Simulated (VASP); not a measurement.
# NiAgO2: the relaxed cell at several levels, part 3 of 4

Aim: relax NiAgO2 with several functionals and dispersion schemes, and compare the cells. The start is a computed cell from the Materials Project.

VASP 6.6.1, plane waves and PAW; the level of theory is named at each step.

Still holding for the runs below: The magnetic state follows from one typed start and may not be the lowest. Oxides and halides of Ni are often magnetic insulators, and a metal at this level, without U or exact exchange, may be an artefact.

So far. Step 3 (Relaxation with PBEsol): It ends at 11.08 Å³/atom, -7.6 % from the start, with 0.11 GPa left. The conventional cell has a = 2.900 and c = 12.163 Å. The largest moment is 0.54 μB. Step 4 (Relaxation with r2SCAN): It ends at 11.31 Å³/atom, -5.7 % from the start, with -0.09 GPa left. The conventional cell has a = 2.925 and c = 12.217 Å. The largest moment is 0.99 μB.

## Step 5: Relaxation with r2SCAN + rVV10

This step: r2SCAN with rVV10, spin-polarised from a ferromagnetic start; plane waves and PAW (Ni, Ag, O) (VASP 6.6.1).

LUSE_VDW switches on a nonlocal correlation term for dispersion.

File INCAR:

```
SYSTEM = NiAgO2
PREC = Accurate
ENCUT = 560
EDIFF = 1E-06
NELM = 100
ISMEAR = -1
SIGMA = 0.05
LREAL = .FALSE.
ALGO = Normal
METAGGA = R2SCAN
LUSE_VDW = .TRUE.
IVDW_NL = 2
BPARAM = 11.95
CPARAM = 0.0093
LASPH = .TRUE.
NBANDS = 47
ISPIN = 2
MAGMOM = 1 1 0 0 0 0 0 0
LMAXMIX = 4
LORBIT = 11
LWAVE = .FALSE.
LCHARG = .FALSE.
KPAR = 8
IBRION = 2
NSW = 60
ISIF = 3
EDIFFG = -0.01
```

File POSCAR:

```
NiAgO2
1.0
    2.9991629743      0.0000000000      0.0000000000
   -1.4995814871      2.5973513258      0.0000000000
    0.0000000000      0.0000000000     12.3151270000
Ni Ag O
2 2 4
Direct
    0.0000000000      0.0000000000      0.5000000000
    0.0000000000      0.0000000000      0.0000000000
    0.6666666700      0.3333333300      0.7500000000
    0.3333333300      0.6666666700      0.2500000000
    0.3333333300      0.6666666700      0.4180620000
    0.6666666700      0.3333333300      0.9180620000
    0.6666666700      0.3333333300      0.5819380000
    0.3333333300      0.6666666700      0.0819380000
```

File KPOINTS:

```
Automatic mesh
0
Gamma
10 10 3
0 0 0
```

PAW data sets: Ni, Ag and O (PBE family, release 64).

On the command line:

```sh
> mpirun -np 8 vasp_std
```

The log of the run:

```text
[banner, memory and clock lines left out]
running    8 mpi-ranks, on    1 nodes
[...]
[... a notice as in an earlier step ...]

|                                                                             |
|               ----> ADVICE to this user running VASP <----                  |
|                                                                             |
|     You have switched on vdW-DFT.                                           |
|     This routine was written and supplied by Jiri Klimes. We recommend      |
|     that you carefully read and cite the following publications:            |
|       J. Klimes, D.R. Bowler, A. Michelides                                 |
|          J. Phys.: Cond Matt. 22 022201 (2010)                              |
|       J. Klimes, D.R. Bowler, A. Michelides                                 |
|          Phys. Rev. B. 83, 195131 (2011)                                    |
|     and references therein.                                                 |
[...]
Total rVV10 correction in eV:      1.8889194    75.1005761
Total rVV10 correction in eV:      1.8889194    75.1005761
Total rVV10 correction in eV:      1.8889194    75.1005761
Total rVV10 correction in eV:      1.8889194    75.1005761
   1 F= -.94914395E+02 E0= -.94899410E+02  d E =-.949144E+02  mag=     2.0002
[... from here on, the cycles between the ionic steps are left out ...]
   2 F= -.95041849E+02 E0= -.95027602E+02  d E =-.127454E+00  mag=     2.0000
   3 F= -.95162000E+02 E0= -.95147490E+02  d E =-.247604E+00  mag=     2.0000
   4 F= -.95161960E+02 E0= -.95147458E+02  d E =-.247564E+00  mag=     2.0000
   5 F= -.95173449E+02 E0= -.95158869E+02  d E =-.114893E-01  mag=     2.0000
   6 F= -.95173663E+02 E0= -.95159097E+02  d E =-.117035E-01  mag=     2.0000
   7 F= -.95174446E+02 E0= -.95159802E+02  d E =-.783196E-03  mag=     2.0000
   8 F= -.95174453E+02 E0= -.95159817E+02  d E =-.789796E-03  mag=     2.0000
   9 F= -.95174453E+02 E0= -.95159814E+02  d E =-.790084E-03  mag=     2.0000
  10 F= -.95174703E+02 E0= -.95160033E+02  d E =-.249518E-03  mag=     2.0000
 trial-energy change:   -0.000250  1 .order   -0.000229   -0.000388   -0.000071
 step:   1.0264(harm=  1.0867)  dis= 0.00174  next Energy=   -95.174708 (dE=-0.255E-03)
 reached required accuracy - stopping structural energy minimisation
```

It took 14 min on 8 MPI ranks of Intel Xeon 6975P-C (Granite Rapids), shared host; peak memory 5.2 GiB; 1.8 h of CPU time.

OUTCAR, selected parts (step 5):

```text
  Total       -0.0466509     -0.0466509     -0.0023456     -0.0000000     -0.0000000     -0.0000000
  in kB       -0.8348695     -0.8348695     -0.0419770     -0.0000000     -0.0000000     -0.0000000
  external PRESSURE =      -0.5705720 kB  Pullay stress =       0.0000000 kB

 POSITION                                       TOTAL-FORCE (eV/Angst)
 -----------------------------------------------------------------------------------
      0.00000      0.00000      6.09687        -0.000000      0.000000      0.000000
      0.00000     -0.00000      0.00000        -0.000000      0.000000      0.000000
      1.45584      0.84053      9.14530        -0.000000     -0.000000     -0.000000
     -0.00000      1.68106      3.04843         0.000000      0.000000      0.000000
     -0.00000      1.68106      5.11786        -0.000000      0.000000      0.001351
      1.45584      0.84053     11.21472         0.000000     -0.000000      0.001351
      1.45584      0.84053      7.07587         0.000000     -0.000000     -0.001351
     -0.00000      1.68106      0.97901        -0.000000      0.000000     -0.001351
 -----------------------------------------------------------------------------------
    total drift:                                0.000000     -0.000000      0.000000

  FREE ENERGIE OF THE ION-ELECTRON SYSTEM (eV)
  ---------------------------------------------------
  free  energy   TOTEN  =       -95.1747026517 eV

  energy  without entropy=      -95.1453643249  energy(sigma->0) =      -95.16003349

 magnetization (x)
# of ion       s       p       d       tot
------------------------------------------
    1        0.004   0.007   0.974   0.985
    2        0.004   0.007   0.974   0.985
    3        0.003   0.012  -0.038  -0.022
    4        0.003   0.012  -0.038  -0.022
    5        0.014  -0.013   0.000   0.001
    6        0.014  -0.013   0.000   0.001
    7        0.014  -0.013   0.000   0.001
    8        0.014  -0.013   0.000   0.001
--------------------------------------------------
tot          0.070  -0.013   1.872   1.929

[... 2 parts as in an earlier step ...]

[... 2 further parts left out ...]
[key lines of the parts left out:]
E-fermi :   6.2877
```

Relaxation path:

| step | energy less that of the first step (eV) | largest force (eV/Å) | pressure (GPa) | volume (Å³) |
| --- | --- | --- | --- | --- |
| 1 | 0.0000 | 0.6426 | -10.29 | 95.93 |
| 2 | -0.1275 | 0.3322 | 9.91 | 85.63 |
| 3 | -0.2476 | 0.1377 | 0.38 | 89.59 |
| 4 | -0.2476 | 0.1257 | 0.58 | 89.46 |
| 5 | -0.2591 | 0.1095 | 0.17 | 89.50 |
| 6 | -0.2593 | 0.0812 | 0.25 | 89.49 |
| 7 | -0.2601 | 0.0129 | -0.35 | 89.69 |
| 8 | -0.2601 | 0.0201 | -0.21 | 89.68 |
| 9 | -0.2601 | 0.0174 | -0.25 | 89.68 |
| 10 | -0.2603 | 0.0014 | -0.06 | 89.53 |

| conventional cell, symmetrised | before | after | change |
| --- | --- | --- | --- |
| a (Å) | 2.999 | 2.912 | -2.9 % |
| b (Å) | 2.999 | 2.912 | -2.9 % |
| c (Å) | 12.315 | 12.194 | -1.0 % |
| volume (Å³/atom) | 11.99 | 11.19 | -6.7 % |

The atoms that moved most (Å, as changes of fractional coordinates times the final cell):

| atom | dx | dy | dz | length |
| --- | --- | --- | --- | --- |
| O8 | 0.000 | 0.000 | -0.020 | 0.020 |
| O5 | 0.000 | 0.000 | 0.020 | 0.020 |
| O7 | 0.000 | 0.000 | -0.020 | 0.020 |
| O6 | 0.000 | 0.000 | 0.020 | 0.020 |

Final coordinates:

```xyz
8
Lattice="2.9117 0.0000 0.0000 -1.4558 2.5216 0.0000 0.0000 0.0000 12.1937" Properties=species:S:1:pos:R:3 pbc="T T T"
Ni    0.0000    0.0000    6.0969
Ni    0.0000    0.0000    0.0000
Ag    1.4558    0.8405    9.1453
Ag    0.0000    1.6811    3.0484
O     0.0000    1.6811    5.1179
O     1.4558    0.8405   11.2147
O     1.4558    0.8405    7.0759
O     0.0000    1.6811    0.9790
```

It ends at 11.19 Å³/atom, -6.7 % from the start, with -0.06 GPa left. The conventional cell has a = 2.912 and c = 12.194 Å. The largest moment is 0.98 μB. Against plain r2SCAN, the dispersion term moves a by -0.4 % and c by -0.2 %.

## Step 6: Relaxation with r2SCAN + D4

This step: r2SCAN with D4, spin-polarised from a ferromagnetic start; plane waves and PAW (Ni, Ag, O) (VASP 6.6.1).

A dispersion term adds the long-range attraction that semilocal functionals lack. D4 lets the coefficients depend on atomic charges too.

Changes to INCAR since step 5:

```diff
@@ -10,6 +10,7 @@
 METAGGA = R2SCAN
-LUSE_VDW = .TRUE.
-IVDW_NL = 2
-BPARAM = 11.95
-CPARAM = 0.0093
+IVDW = 13
+VDW_S6 = 1
+VDW_S8 = 0.6018749
+VDW_A1 = 0.51559235
+VDW_A2 = 5.77342911
 LASPH = .TRUE.
```

POSCAR is that of step 5.

KPOINTS is that of step 5.

On the command line:

```sh
> mpirun -np 8 vasp_std
```

The log of the run:

```text
[... set-up lines as in an earlier step ...]
 entering main loop
       N       E                     dE             d eps       ncg     rms          rms(c)
[... 19 cycles as in an earlier step ...]
   1 F= -.97705843E+02 E0= -.97690820E+02  d E =-.977058E+02  mag=     2.0002
[... from here on, the cycles between the ionic steps are left out ...]
   2 F= -.97831548E+02 E0= -.97817276E+02  d E =-.125705E+00  mag=     2.0000
   3 F= -.97943192E+02 E0= -.97928651E+02  d E =-.237349E+00  mag=     2.0000
   4 F= -.97943153E+02 E0= -.97928621E+02  d E =-.237310E+00  mag=     2.0000
   5 F= -.97953904E+02 E0= -.97939308E+02  d E =-.107507E-01  mag=     2.0000
   6 F= -.97954156E+02 E0= -.97939572E+02  d E =-.110031E-01  mag=     2.0000
   7 F= -.97954756E+02 E0= -.97940098E+02  d E =-.599271E-03  mag=     2.0000
   8 F= -.97954768E+02 E0= -.97940123E+02  d E =-.611319E-03  mag=     2.0000
   9 F= -.97954768E+02 E0= -.97940116E+02  d E =-.611301E-03  mag=     2.0000
  10 F= -.97954985E+02 E0= -.97940296E+02  d E =-.217005E-03  mag=     2.0000
 trial-energy change:   -0.000217  1 .order   -0.000225   -0.000403   -0.000047
 step:   1.0252(harm=  1.0035)  dis= 0.00197  next Energy=   -97.954988 (dE=-0.221E-03)
 reached required accuracy - stopping structural energy minimisation
```

The job ended after 6.9 min (8 MPI ranks; peak memory 3.6 GiB).

From OUTCAR (step 6):

```text
  Edisp (eV):   -0.95540

  Total      -0.05548    -0.05548    -0.03692    -0.00000     0.00000     0.00000
  in kB      -0.99130    -0.99130    -0.65966    -0.00000     0.00000     0.00000
  external pressure =       -0.88 kB  Pullay stress =        0.00 kB

 POSITION                                       TOTAL-FORCE (eV/Angst)
 -----------------------------------------------------------------------------------
      0.00000     -0.00000      6.09696         0.000000     -0.000000      0.000000
      0.00000     -0.00000      0.00000         0.000000     -0.000000      0.000000
      1.45700      0.84120      9.14544        -0.000000      0.000000      0.000000
     -0.00000      1.68240      3.04848         0.000000      0.000000     -0.000000
     -0.00000      1.68240      5.11820        -0.000000      0.000000      0.006471
      1.45700      0.84120     11.21516        -0.000000     -0.000000      0.006471
      1.45700      0.84120      7.07572         0.000000     -0.000000     -0.006471
     -0.00000      1.68240      0.97876         0.000000      0.000000     -0.006471
 -----------------------------------------------------------------------------------
    total drift:                               -0.000000     -0.000000      0.000000

  FREE ENERGIE OF THE ION-ELECTRON SYSTEM (eV)
  ---------------------------------------------------
  free  energy   TOTEN  =       -97.9549846836 eV

  energy  without entropy=      -97.9256074253  energy(sigma->0) =      -97.94029605

 magnetization (x)
# of ion       s       p       d       tot
------------------------------------------
    1        0.004   0.007   0.975   0.986
    2        0.004   0.007   0.975   0.986
    3        0.003   0.012  -0.038  -0.022
    4        0.003   0.012  -0.038  -0.022
    5        0.014  -0.013   0.000   0.001
    6        0.014  -0.013   0.000   0.001
    7        0.014  -0.013   0.000   0.001
    8        0.014  -0.013   0.000   0.001
--------------------------------------------------
tot          0.070  -0.014   1.874   1.931

[... 2 parts as in an earlier step ...]

[... 2 further parts left out ...]
[key lines of the parts left out:]
E-fermi :   6.2804
```

It ends at 11.21 Å³/atom, -6.5 % from the start, with -0.09 GPa left. The conventional cell has a = 2.914 and c = 12.194 Å. The largest moment is 0.99 μB. Against plain r2SCAN, the dispersion term moves a by -0.4 % and c by -0.2 %.

## Step 7: Relaxation with vdW-DF-cx

This step: vdW-DF-cx, spin-polarised from a ferromagnetic start; plane waves and PAW (Ni, Ag, O) (VASP 6.6.1).

vdW-DF-cx takes its exchange from the same plasmon model as its correlation.

Changes to INCAR since step 6:

```diff
@@ -9,8 +9,5 @@
 ALGO = Normal
-METAGGA = R2SCAN
-IVDW = 13
-VDW_S6 = 1
-VDW_S8 = 0.6018749
-VDW_A1 = 0.51559235
-VDW_A2 = 5.77342911
+GGA = CX
+AGGAC = 0
+LUSE_VDW = .TRUE.
 LASPH = .TRUE.
```

POSCAR is that of step 6.

KPOINTS is that of step 6.

On the command line:

```sh
> mpirun -np 8 vasp_std
```

The log of the run:

```text
[banner, memory and clock lines left out]
running    8 mpi-ranks, on    1 nodes
[...]
[... a notice as in an earlier step ...]

 [... a notice as in an earlier step ...]

 [... a notice as in an earlier step ...]

 LDA part: xc-table for (Slater+PW92), standard interpolation
 POSCAR, INCAR and KPOINTS ok, starting setup
[...]
entering main loop
       N       E                     dE             d eps       ncg     rms          rms(c)
DAV:   1     0.699135317214E+03    0.69914E+03   -0.32502E+04  5272   0.169E+03
DAV:   2     0.472228848163E+02   -0.65191E+03   -0.59234E+03  5600   0.422E+02
DAV:   3    -0.327057995107E+02   -0.79929E+02   -0.76095E+02  5756   0.156E+02
DAV:   4    -0.353764847334E+02   -0.26707E+01   -0.26450E+01  6285   0.298E+01
[...]
DAV:  16    -0.238870731988E+02   -0.10669E-05   -0.84266E-06  7358   0.439E-02    0.250E-02
DAV:  17    -0.238870708725E+02    0.23263E-05   -0.31673E-06  5439   0.272E-02    0.851E-03
DAV:  18    -0.238870704877E+02    0.38485E-06   -0.18688E-06  4188   0.152E-02
   1 F= -.23887070E+02 E0= -.23867607E+02  d E =-.238871E+02  mag=     1.8317
[... from here on, the cycles between the ionic steps are left out ...]
   2 F= -.24066837E+02 E0= -.24045634E+02  d E =-.179766E+00  mag=     1.3619
   3 F= -.24169429E+02 E0= -.24148794E+02  d E =-.282359E+00  mag=     1.5821
   4 F= -.24185581E+02 E0= -.24163968E+02  d E =-.161513E-01  mag=     1.4378
   5 F= -.24185582E+02 E0= -.24163983E+02  d E =-.161530E-01  mag=     1.4394
   6 F= -.24186314E+02 E0= -.24164569E+02  d E =-.731812E-03  mag=     1.4386
   7 F= -.24186444E+02 E0= -.24164581E+02  d E =-.861802E-03  mag=     1.4384
   8 F= -.24186453E+02 E0= -.24164615E+02  d E =-.871025E-03  mag=     1.4396
   9 F= -.24186555E+02 E0= -.24164656E+02  d E =-.101633E-03  mag=     1.4303
 trial-energy change:   -0.000102  1 .order   -0.000076   -0.000278    0.000126
 step:   0.7986(harm=  0.7245)  dis= 0.00039  next Energy=   -24.186570 (dE=-0.116E-03)
 reached required accuracy - stopping structural energy minimisation
```

Wall time 9.3 min (8 MPI ranks); peak memory 5.8 GiB.

OUTCAR, selected parts (step 7):

```text
  Total        0.0513627      0.0513627      0.0667376      0.0000000      0.0000000      0.0000000
  in kB        0.9211709      0.9211709      1.1969148      0.0000000      0.0000000      0.0000000
  external PRESSURE =       1.0130856 kB  Pullay stress =       0.0000000 kB

 POSITION                                       TOTAL-FORCE (eV/Angst)
 -----------------------------------------------------------------------------------
      0.00000     -0.00000      6.11667        -0.000000      0.000000      0.000000
      0.00000      0.00000      0.00000        -0.000000      0.000000      0.000000
      1.45192      0.83826      9.17500         0.000000     -0.000000      0.000000
     -0.00000      1.67653      3.05833        -0.000000      0.000000     -0.000000
     -0.00000      1.67653      5.14516        -0.000000     -0.000000      0.001314
      1.45192      0.83826     11.26183         0.000000     -0.000000      0.001314
      1.45192      0.83826      7.08818        -0.000000      0.000000     -0.001314
     -0.00000      1.67653      0.97151        -0.000000      0.000000     -0.001314
 -----------------------------------------------------------------------------------
    total drift:                                0.000000     -0.000000      0.000000

  FREE ENERGIE OF THE ION-ELECTRON SYSTEM (eV)
  ---------------------------------------------------
  free  energy   TOTEN  =       -24.1865549165 eV

  energy  without entropy=      -24.1427564218  energy(sigma->0) =      -24.16465567

 magnetization (x)
# of ion       s       p       d       tot
------------------------------------------
    1       -0.002   0.001   0.532   0.532
    2       -0.002   0.001   0.532   0.532
    3        0.004   0.009  -0.001   0.013
    4        0.004   0.009  -0.001   0.013
    5        0.010   0.053   0.000   0.063
    6        0.010   0.053   0.000   0.063
    7        0.010   0.053   0.000   0.063
    8        0.010   0.053   0.000   0.063
--------------------------------------------------
tot          0.047   0.232   1.064   1.343

[... 2 parts as in an earlier step ...]

[... 2 further parts left out ...]
[key lines of the parts left out:]
E-fermi :   6.6980
```

It ends at 11.17 Å³/atom, -6.9 % from the start, with 0.10 GPa left. The conventional cell has a = 2.904 and c = 12.233 Å. The largest moment is 0.53 μB.

(Continued in part 4 of 4.)

[Lines on the potential files, build, host, timing and source positions are cut from VASP's logs without a mark.]

[Logs are printed without paths, hosts, clocks, repeated set-up lines and the standing remarks that a program may print on its own settings, such as how far it seeks lower states.]

[Hosts, paths, dates, database ids (printed as entryN), source tags and the programs' standing remarks are cut or masked in the printed files.]

[A measured line is paired with the nearest computed mode of its activity, which favours agreement.]

[In band tables of VASP the shares of atoms and orbitals are scaled to a sum of 1 inside the atoms' spheres.]
